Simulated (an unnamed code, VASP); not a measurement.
# HgF2: VASP beside the unnamed code, part 2 of 2

Wanted: the spread between two codes on one cell, functional and k mesh.  The cell is taken from a series of runs on this material, whose earlier steps may have relaxed or scaled it; both programs get it as it stands.

VASP 6.6.1 and the unnamed code.

So far: Starting point; the unnamed code: single point, PBEsol; VASP: single point, PBEsol.

### 3. VASP: single point, PBEsol (continued)

Level of this step: PBEsol; plane waves and PAW (F_GW, Hg_sv_GW) (VASP).

Numbers of over 12 decimals in the logs are rounded to 6 here.

Parts of OUTCAR (step 3):

```text
ion  position               nearest neighbor table
   1  0.000  0.000  0.286-   9 2.40   9 2.40   9 2.40
   2  0.333  0.667  0.347-   9 2.40   9 2.40   9 2.40  10 2.40
   3  0.667  0.333  0.408-   9 2.40  10 2.40  10 2.40  10 2.40
   4  0.000  0.000  0.469-  10 2.40  10 2.40  10 2.40  11 2.44
   5  0.333  0.667  0.532-  11 2.40  11 2.40  11 2.40  10 2.43
   6  0.667  0.333  0.593-  11 2.40  11 2.40  11 2.40  12 2.44
   7  0.000  0.000  0.656-  12 2.40  12 2.40  12 2.40  11 2.45
   8  0.333  0.667  0.716-  12 2.39  12 2.39  12 2.39
   9  0.667  0.333  0.317-   2 2.40   2 2.40   3 2.40   2 2.40   1 2.40   1 2.40   1 2.40
  10  0.333  0.667  0.439-   4 2.40   4 2.40   4 2.40   3 2.40   3 2.40   3 2.40   2 2.40   5 2.43

  LATTYP: Found a hexagonal cell.
 ALAT       =     3.9173715678
 C/A-ratio  =     6.6868361263

 Subroutine GETGRP returns: Found  6 space group operations
 (whereof  6 operations were pure point group operations)

The static configuration has the point symmetry C_3v.

 Found      7 irreducible k-points:

   k-points           NKPTS =      7   k-points in BZ     NKDIM =      7   number of bands    NBANDS=     84

   dimension x,y,z NGX =    36 NGY =   36 NGZ =  240
   dimension x,y,z NGXF=    72 NGYF=   72 NGZF=  480

   ENCUT  =  790.0 eV  58.06 Ry    7.62 a.u.   8.98  8.98 60.03*2*pi/ulx,y,z

   NELECT =     136.0000    total number of electrons

 k-points in reciprocal lattice and weights: Automatic mesh
   0.00000000  0.00000000  0.00000000       0.028
   0.16666667 -0.00000000  0.00000000       0.167
   0.33333333  0.00000000  0.00000000       0.167
   0.50000000 -0.00000000  0.00000000       0.083
   0.16666667  0.16666667  0.00000000       0.167
   0.33333333  0.16666667  0.00000000       0.333
   0.33333333  0.33333333  0.00000000       0.056

 dipolmoment           0.000000      0.000000     -0.005290 electrons x Angstroem

 average (electrostatic) potential at core
       1-115.7598       2-116.1745       3-116.0873       4-116.0665       5-116.0921
       6-116.0796       7-116.1418       8-115.8020       9 -93.9378      10 -93.7367
      11 -93.7745      12 -93.9634

 E-fermi :  -3.1514

 k-point     1 :       0.0000    0.0000    0.0000
  band No.  band energies     occupation
    ...
     64      -3.5842      2.00000
     65      -3.5393      2.00000
     66      -3.5393      2.00000
     67      -3.5095      2.00000
     68      -3.5095      2.00000
     69      -2.4792      0.00000
     70      -1.8250      0.00000
     71      -0.7858      0.00000
     72       0.3369      0.00000
     73       3.7175      0.00000
    ...

 k-point     2 :       0.1667   -0.0000    0.0000
  band No.  band energies     occupation
    ...
     64      -3.6882      2.00000
     65      -3.6865      2.00000
     66      -3.6433      2.00000
     67      -3.5965      2.00000
     68      -3.5673      2.00000
     69      -1.5967      0.00000
     70      -1.1611      0.00000
     71      -0.3486      0.00000
     72       0.6083      0.00000
     73       4.0486      0.00000
    ...

 k-point     3 :       0.3333    0.0000    0.0000
  band No.  band energies     occupation
    ...
     64      -3.7934      2.00000
     65      -3.7257      2.00000
     66      -3.6904      2.00000
     67      -3.6360      2.00000
     68      -3.6110      2.00000
     69      -0.0653      0.00000
     70       0.1267      0.00000
     71       0.5977      0.00000
     72       1.1958      0.00000
     73       4.7719      0.00000
    ...

  energy-cutoff  :      790.00
  volume of cell :      348.13
      direct lattice vectors                 reciprocal lattice vectors
     3.917371568  0.000000000  0.000000000     0.255273206  0.147382054  0.000000000
    -1.958685784  3.392543294  0.000000000     0.000000000  0.294764109  0.000000000
     0.000000000  0.000000000 26.194821720     0.000000000  0.000000000  0.038175484

 POSITION                                       TOTAL-FORCE (eV/Angst)
 -----------------------------------------------------------------------------------
      0.00000      0.00000      7.50000         0.000000     -0.000000      0.089780
     -0.00000      2.26170      9.09926         0.000000      0.000000     -0.090048
      1.95869      1.13085     10.69852        -0.000000      0.000000      0.073737
      0.00000      0.00000     12.29778         0.000000     -0.000000      0.046249
     -0.00000      2.26170     13.93053         0.000000     -0.000000     -0.009917
      1.95869      1.13085     15.53753        -0.000000     -0.000000     -0.016682
      0.00000      0.00000     17.18455         0.000000     -0.000000     -0.011140
     -0.00000      2.26170     18.76093         0.000000     -0.000000     -0.038308
      1.95869      1.13085      8.29963        -0.000000      0.000000     -0.113611
     -0.00000      2.26170     11.49815        -0.000000      0.000000      0.107300
      0.00000      0.00000     14.73568         0.000000     -0.000000     -0.015911
      1.95869      1.13085     17.97996         0.000000     -0.000000     -0.021449
 -----------------------------------------------------------------------------------
    total drift:                               -0.000037      0.000021     -0.000524

  FREE ENERGIE OF THE ION-ELECTRON SYSTEM (eV)
  ---------------------------------------------------
  free  energy   TOTEN  =       -34.4689840945 eV

  energy  without entropy=      -34.4689840945  energy(sigma->0) =      -34.46898409

 vacuum level on the upper side and lower side of the slab         4.396         4.468

 total charge
# of ion       s       p       d       f       tot
--------------------------------------------------
    1        1.669   4.048   0.000   0.000   5.717
    2        1.672   4.066   0.000   0.000   5.738
    3        1.671   4.070   0.000   0.000   5.741
    4        1.671   4.066   0.000   0.000   5.737
    5        1.671   4.065   0.000   0.000   5.737
    6        1.671   4.067   0.000   0.000   5.738
    7        1.672   4.063   0.000   0.000   5.735
    8        1.669   4.049   0.000   0.000   5.718
    9        2.255   6.196   9.089   0.019  17.559
   10        2.243   6.209   9.104   0.021  17.578
   11        2.243   6.205   9.102   0.021  17.572
   12        2.256   6.194   9.087   0.019  17.557
--------------------------------------------------
tot         22.364  57.299  36.382   0.080 116.126

[... 3 further parts left out ...]
```

### 4. Differences

Known differences besides the PAW data sets themselves: the cutoff is 420 eV in the unnamed code and 790 eV in VASP; the unnamed code makes its cores anew for this functional, VASP keeps those of its PBE data sets; VASP leaves aspherical gradient terms in its spheres out (LASPH is not set), the unnamed code keeps them. Total energies have different zeros and are not compared.

Both answers:

```csv
quantity,unnamed code,VASP,difference
gap on the k mesh (eV),1.045,1.030,+0.015
```

Forces on 10 of the 12 atoms, picked by the larger force of the two programs (eV/Å; atoms numbered as in POSCAR):

```csv
atom,"unnamed code x, y, z","VASP x, y, z"
F1,"0.000, 0.000, 0.093","0.000, 0.000, 0.090"
F2,"0.000, 0.000, -0.090","0.000, 0.000, -0.090"
F3,"0.000, 0.000, 0.073","0.000, 0.000, 0.074"
F4,"0.000, 0.000, 0.046","0.000, 0.000, 0.046"
F6,"0.000, 0.000, -0.018","0.000, 0.000, -0.017"
F8,"0.000, 0.000, -0.041","0.000, 0.000, -0.038"
Hg9,"0.000, 0.000, -0.107","0.000, 0.000, -0.114"
Hg10,"0.000, 0.000, 0.105","0.000, 0.000, 0.107"
Hg11,"0.000, 0.000, -0.016","0.000, 0.000, -0.016"
Hg12,"0.000, 0.000, -0.026","0.000, 0.000, -0.021"
```

The forces differ by 1.6 meV/Å r.m.s., which is 4.3 % of the r.m.s. force of 0.04 eV/Å (both taken over all components).

### 5. Looking for the cause

How far does this hang on the set-up? Further runs change one program's set-up at a time, as the table lists.

```csv
run,r.m.s. force difference (meV/Å)
as above,1.6
VASP with the data sets F_h and Hg and a cutoff of 1240 eV,12
```

### 6. What came out

```
r.m.s. force difference (single point, PBEsol) : 1.6 meV/Å
```

In words: The r.m.s. force difference is 1.6 meV/Å (single point, PBEsol), within the 12 meV/Å picked in this series as the mark of a large difference. For single point, PBEsol: no further run halves the r.m.s. force difference (one raises it to 12 meV/Å). Differences of this kind measure data sets and numerical settings, not the functional's error against experiment.

[Lines on the potential files, build, host, timing and source positions are cut from VASP's logs without a mark.]

[Logs are printed without paths, hosts, clocks, repeated set-up lines and the standing remarks that a program may print on its own settings, such as how far it seeks lower states.]

[Hosts, paths, dates, database ids (printed as entryN), source tags and the programs' standing remarks are cut or masked in the printed files.]
